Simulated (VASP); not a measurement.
# SrCd (Pm-3m) in VASP: notebook, part 2 of 2

VASP 6.6.1.

### Step 3. Relaxation of cell and atoms, PBEsol, target pressure 40 GPa, at which the enthalpy is minimised

This run uses another cell than the first one, of 20.69 Å³/atom.

INCAR reads:

```
SYSTEM = SrCd
PREC = Accurate
ENCUT = 600
EDIFF = 1E-6
ISMEAR = 0
SIGMA = 0.1
LREAL = .FALSE.
LASPH = .TRUE.
NELM = 100
ALGO = Normal
ISIF = 3
LWAVE = .FALSE.
LCHARG = .FALSE.
GGA = PS
IBRION = 2
NSW = 70
EDIFFG = -0.008
PSTRESS = 400.0
```

KPOINTS reads:

```
regular mesh
0
G
  12 12 12
  0 0 0
```

POSCAR reads:

```
SrCd
1.0
    3.4585974622      0.0000000000      0.0000000000
    0.0000000000      3.4585974622      0.0000000000
    0.0000000000      0.0000000000      3.4585974622
Sr Cd
1 1
Direct
    0.5000000000      0.5000000000      0.5000000000
    0.0000000000      0.0000000000      0.0000000000
```

Potentials or basis: VASP PAW PBE potentials, release 64 (Sr_sv, Cd).

Launch:

```
> cat potpaw_PBE.64/Sr_sv/POTCAR potpaw_PBE.64/Cd/POTCAR > POTCAR
> mpirun -np 1 vasp_std > vasp.out
```

OUTCAR:

```text
SYSTEM = SrCd
   PREC = Accurate
   ENCUT = 600
   EDIFF = 1E-6
   ISMEAR = 0
   LREAL = .FALSE.
   LASPH = .TRUE.
   NELM = 100
   ISIF = 3
   GGA = PS
   IBRION = 2
   NSW = 70
   EDIFFG = -0.008
   PSTRESS = 400.0

 ion  position               nearest neighbor table
   1  0.500  0.500  0.500-   2 3.00   2 3.00   2 3.00   2 3.00   2 3.00   2 3.00   2 3.00   2 3.00

   2  0.000  0.000  0.000-   1 3.00   1 3.00   1 3.00   1 3.00   1 3.00   1 3.00   1 3.00   1 3.00

  LATTYP: Found a simple cubic cell.
 ALAT       =     3.4585974622

  Lattice vectors:

 A1 = (   3.4585974622,   0.0000000000,   0.0000000000)
 A2 = (   0.0000000000,   3.4585974622,   0.0000000000)
 A3 = (   0.0000000000,   0.0000000000,   3.4585974622)

Analysis of symmetry for initial positions (statically):
=====================================================================
 Subroutine PRICEL returns:
 Original cell was already a primitive cell.

 Routine SETGRP: Setting up the symmetry group for a
 simple cubic supercell.

 Subroutine GETGRP returns: Found 48 space group operations
 (whereof 48 operations were pure point group operations)
 out of a pool of 48 trial point group operations.

The static configuration has the point symmetry O_h .

Analysis of symmetry for dynamics (positions and initial velocities):
=====================================================================
 Subroutine PRICEL returns:
 Original cell was already a primitive cell.

 Routine SETGRP: Setting up the symmetry group for a
 simple cubic supercell.

 Subroutine GETGRP returns: Found 48 space group operations
 (whereof 48 operations were pure point group operations)
 out of a pool of 48 trial point group operations.

The dynamic configuration has the point symmetry O_h .

 Subroutine INISYM returns: Found 48 space group operations
 (whereof 48 operations are pure point group operations),
 and found     1 'primitive' translations

----------------------------------------------------------------------------------------

                                     Primitive cell

  volume of cell :      41.3714

  direct lattice vectors                    reciprocal lattice vectors
     3.458597462  0.000000000  0.000000000     0.289134544  0.000000000  0.000000000
     0.000000000  3.458597462  0.000000000     0.000000000  0.289134544  0.000000000
     0.000000000  0.000000000  3.458597462     0.000000000  0.000000000  0.289134544

  length of vectors
     3.458597462  3.458597462  3.458597462     0.289134544  0.289134544  0.289134544

  position of ions in fractional coordinates (direct lattice)
     0.500000000  0.500000000  0.500000000
     0.000000000  0.000000000  0.000000000

  ion indices of the primitive-cell ions
   primitive index   ion index
                 1           1
                 2           2

----------------------------------------------------------------------------------------

 KPOINTS: regular mesh

Automatic generation of k-mesh.
 Grid dimensions read from file:
 generate k-points for:   12   12   12

 Generating k-lattice:

  Cartesian coordinates                     Fractional coordinates (reciprocal lattice)
     0.024094545  0.000000000  0.000000000     0.083333333  0.000000000  0.000000000
     0.000000000  0.024094545  0.000000000     0.000000000  0.083333333  0.000000000
     0.000000000  0.000000000  0.024094545     0.000000000  0.000000000  0.083333333

[... 46 lines left out ...]
 SYSTEM =  SrCd
   PREC   = accura    normal or accurate (medium, high low for compatibility)
   ISTART =      0    job   : 0-new  1-cont  2-samecut
   ICHARG =      2    charge: 1-file 2-atom 10-const
   ISPIN  =      1    spin polarized calculation?
   LNONCOLLINEAR =      F non collinear calculations
   LSORBIT =      F    spin-orbit coupling
   LASPH  =      T    aspherical Exc in radial PAW
   ENCUT  =  600.0 eV  44.10 Ry    6.64 a.u.   6.91  6.91  6.91*2*pi/ulx,y,z
   NELM   =    100;   NELMIN=  2; NELMDL= -5     # of ELM steps
   EDIFF  = 0.1E-05   stopping-criterion for ELM
   LREAL  =      F    real-space projection
   EDIFFG = -.8E-02   stopping-criterion for IOM
   NSW    =     70    number of steps for IOM
   IBRION =      2    ionic relax: 0-MD 1-quasi-New 2-CG
   NFREE  =      1    steps in history (QN), initial steepest desc. (CG)
   ISIF   =      3    stress and relaxation
   ISYM   =      2    0-nonsym 1-usesym 2-fastsym
   POTIM  = 0.5000    time-step for ionic-motion
   TEBEG  =    0.0;   TEEND  =   0.0 temperature during run
   PSTRESS=  400.0 pullay stress
   NELECT =      22.0000    total number of electrons
   NUPDOWN=      -1.0000    fix difference up-down
   EMIN   =  10.00;   EMAX   =-10.00  energy-range for DOS
   EFERMI =   0.00;   METHOD = LEGACY
   ISMEAR =     0;   SIGMA  =   0.10  broadening in eV -4-tet -1-fermi 0-gaus
   EFERMI_NEDOS =   21; number of points for ismear=-14 and -15
   IALGO  =     38    algorithm
   IMIX   =      4    mixing-type and parameters
     AMIX     =   0.40;   BMIX     =  1.00
     AMIX_MAG =   1.60;   BMIX_MAG =  1.00
  volume/ion in A,a.u.               =      20.69       139.59
  Fermi-wavevector in a.u.,A,eV,Ry     =   1.326322  2.506386 23.934425  1.759131
  Thomas-Fermi vector in A             =   2.455718
   LORBIT       =      0    0 simple, 1 ext, 2 COOP (PROOUT), +10 PAW based schemes
   GGA     = PS    functional components
   LHFCALC =     F    Hartree Fock is set to
   AEXX    =    0.0000 exact exchange contribution
   IVDW    =     0    specifies the selected vdW correction
   LEPSILON=     F    determine dielectric tensor
   LRPA    =     F    only Hartree local field effects (RPA)
 conjugate gradient relaxation of ions
 non-spin polarized calculation
 Gauss-broadening in eV      SIGMA  =   0.10
  energy-cutoff  :      600.00
  volume of cell :       41.37
 maximum number of plane-waves:      1409
 NGX is ok and might be reduce to    28
   NGX = 13   NGY = 13   NGZ = 13

--------------------------------------- Ionic step        1  -------------------------------------------

 number of electron      22.0000008 magnetization

 Free energy of the ion-electron system (eV)
  ---------------------------------------------------
  ext. energy  EPLUGINS =         0.00000000
  ---------------------------------------------------
  free energy    TOTEN  =        -2.29507270 eV

  energy without entropy =       -2.29197842  energy(sigma->0) =       -2.29352556

------------------------ aborting loop because EDIFF is reached ----------------------------------------

  FORCE on cell =-STRESS in cart. coord.  units (eV):
  Direction    XX          YY          ZZ          XY          YZ          ZX
  --------------------------------------------------------------------------------------
  -------------------------------------------------------------------------------------
  Total        7.7438841      7.7438841      7.7438841      0.0000000      0.0000000     -0.0000000
  in kB      299.8951008    299.8951008    299.8951008      0.0000000      0.0000000     -0.0000000
  external PRESSURE =    -100.1048992 kB  Pullay stress =     400.0000000 kB
[... 101 lines left out ...]
--------------------------------------- Ionic step        4  -------------------------------------------

 number of electron      21.9999993 magnetization

 Free energy of the ion-electron system (eV)
  ---------------------------------------------------
  ext. energy  EPLUGINS =         0.00000000
  ---------------------------------------------------
  free energy    TOTEN  =        -1.73522520 eV

  energy without entropy =       -1.73193713  energy(sigma->0) =       -1.73358116

 E-fermi :   5.2248     XC(G=0): -11.6581

 val. band max:        5.2231497106   @ k =   0.2500   0.2500   0.0000
 cond. band min:       5.2464807389   @ k =   0.5000   0.4167   0.0833
 fundamental gap:      0.0233310283
 Fermi energy:         5.2248178153

 k-point     1 :       0.0000    0.0000    0.0000
  band No.  band energies     occupation
      1     -29.8727      2.00000
      2     -11.6854      2.00000
      3     -11.6854      2.00000
      4     -11.6854      2.00000
      5      -4.7519      2.00000
      6      -4.7519      2.00000
      7      -4.1126      2.00000
      8      -4.1126      2.00000
      9      -4.1126      2.00000
     10      -2.2949      2.00000
     11       6.2235      0.00000
     12       6.2235      0.00000
     13      11.5894      0.00000
     14      11.5894      0.00000
[... 401 lines left out ...]
      2     -12.6232      2.00000
      3     -12.3919      2.00000
      4     -11.5186      2.00000
      5      -4.5010      2.00000
      6      -4.4488      2.00000
      7      -4.3124      2.00000
      8      -4.2397      2.00000
      9      -3.8839      2.00000
     10       1.2003      2.00000
     11       4.5001      2.00000
     12       6.2721      0.00000
     13       7.7193      0.00000
     14       9.2775      0.00000
     15      10.5860      0.00000

 [... further k-points ...]
[... 5 lines left out ...]
  --------------------------------------------------------------------------------------
  -------------------------------------------------------------------------------------
  Total        9.6723100      9.6723100      9.6723100      0.0000000      0.0000000      0.0000000
  in kB      399.5239632    399.5239632    399.5239632      0.0000000      0.0000000      0.0000000
  external PRESSURE =      -0.4760368 kB  Pullay stress =     400.0000000 kB
[... 21 lines left out ...]
  energy  without entropy=       -1.7319371278  energy(sigma->0) =       -1.73358116

  enthalpy is  TOTEN    =         7.9486094208 eV   P V=        9.6838346209

 reached required accuracy - stopping structural energy minimisation
```

OSZICAR:

```text
N       E                     dE             d eps       ncg     rms          rms(c)
DAV:   1     0.155869291809E+03    0.15587E+03   -0.13308E+04  2560   0.162E+03
[... 35 lines left out ...]
DAV:   1    -0.173631183006E+01    0.20867E-01   -0.23037E-02  2520   0.174E+00    0.289E-01
DAV:   2    -0.173536113094E+01    0.95070E-03   -0.33324E-03  2913   0.662E-01    0.949E-02
DAV:   3    -0.173521993608E+01    0.14119E-03   -0.29726E-04  4138   0.141E-01    0.709E-02
DAV:   4    -0.173521415446E+01    0.57816E-05   -0.61866E-05  4273   0.395E-02    0.504E-02
DAV:   5    -0.173522284372E+01   -0.86893E-05   -0.15715E-05  3918   0.221E-02    0.147E-02
DAV:   6    -0.173522514142E+01   -0.22977E-05   -0.18760E-06  2219   0.130E-02    0.295E-03
DAV:   7    -0.173522520007E+01   -0.58654E-07   -0.30621E-07  1281   0.483E-03
   4 F= 0.79486094E+01 E0= 0.79502535E+01  d E =-.851083E-01
```

CONTCAR:

```text
SrCd
   1.00000000000000
     3.3850569920900191   -0.0000000000000000   -0.0000000000000000
     0.0000000000000000    3.3850569920900195   -0.0000000000000000
    -0.0000000000000000    0.0000000000000000    3.3850569920900195
  Sr              Cd
     1     1
Direct
     0.5000000000000000    0.5000000000000000    0.5000000000000000
     0.0000000000000000    0.0000000000000000    0.0000000000000000

  0.00000000E+00  0.00000000E+00  0.00000000E+00
  0.00000000E+00  0.00000000E+00  0.00000000E+00
```

It took 82 s on 1 thread of Intel Xeon Platinum 8488C (Sapphire Rapids), shared host; peak memory 0.22 GiB.

Results:

```yaml
Free_energy: -1.7352 eV
Relaxed_volume: 19.39 Å³/atom
Relaxed_cell: a = 3.385 Å, b = 3.385 Å, c = 3.385 Å, α = 90.00°, β = 90.00°, γ = 90.00°
Space_group_after_relaxing_to_0.1_Å: Pm-3m (No. 221)
Energy_change_on_relaxing_the_run_minimises_the_enthalpy: +279.9 meV/atom
Ionic_steps: 4
Pressure_after_relaxing: 40.0 GPa
Band_gap_on_the_k_mesh: zero (bands 11 and 12 overlap by 3.36 eV)
```

Step by step:
```tsv
step	energy change (eV)	largest force (eV/Å)	pressure (GPa)	volume (Å³)
1	0.0000	0.0000	29.99	41.37
2	2.0951	0.0000	67.75	34.11
3	0.5379	0.0000	39.56	38.88
4	0.5598	0.0000	39.95	38.79
```

Final structure:
```cif
data_structure
_symmetry_space_group_name_H-M 'P 1'
_symmetry_Int_Tables_number 1
_cell_length_a 3.3851
_cell_length_b 3.3851
_cell_length_c 3.3851
_cell_angle_alpha 90.000
_cell_angle_beta 90.000
_cell_angle_gamma 90.000
_cell_volume 38.79
loop_
_atom_site_label
_atom_site_type_symbol
_atom_site_fract_x
_atom_site_fract_y
_atom_site_fract_z
_atom_site_occupancy
Sr1 Sr 0.50000 0.50000 0.50000 1
Cd1 Cd 0.00000 0.00000 0.00000 1
```

Caveat: the cell is relaxed towards a set pressure, so the run minimises the enthalpy, not the energy; the PAW data sets were made with another functional, which shifts forces and pressure a little.

The gap in the log of VASP goes by the Fermi energy; the results here count the filled bands.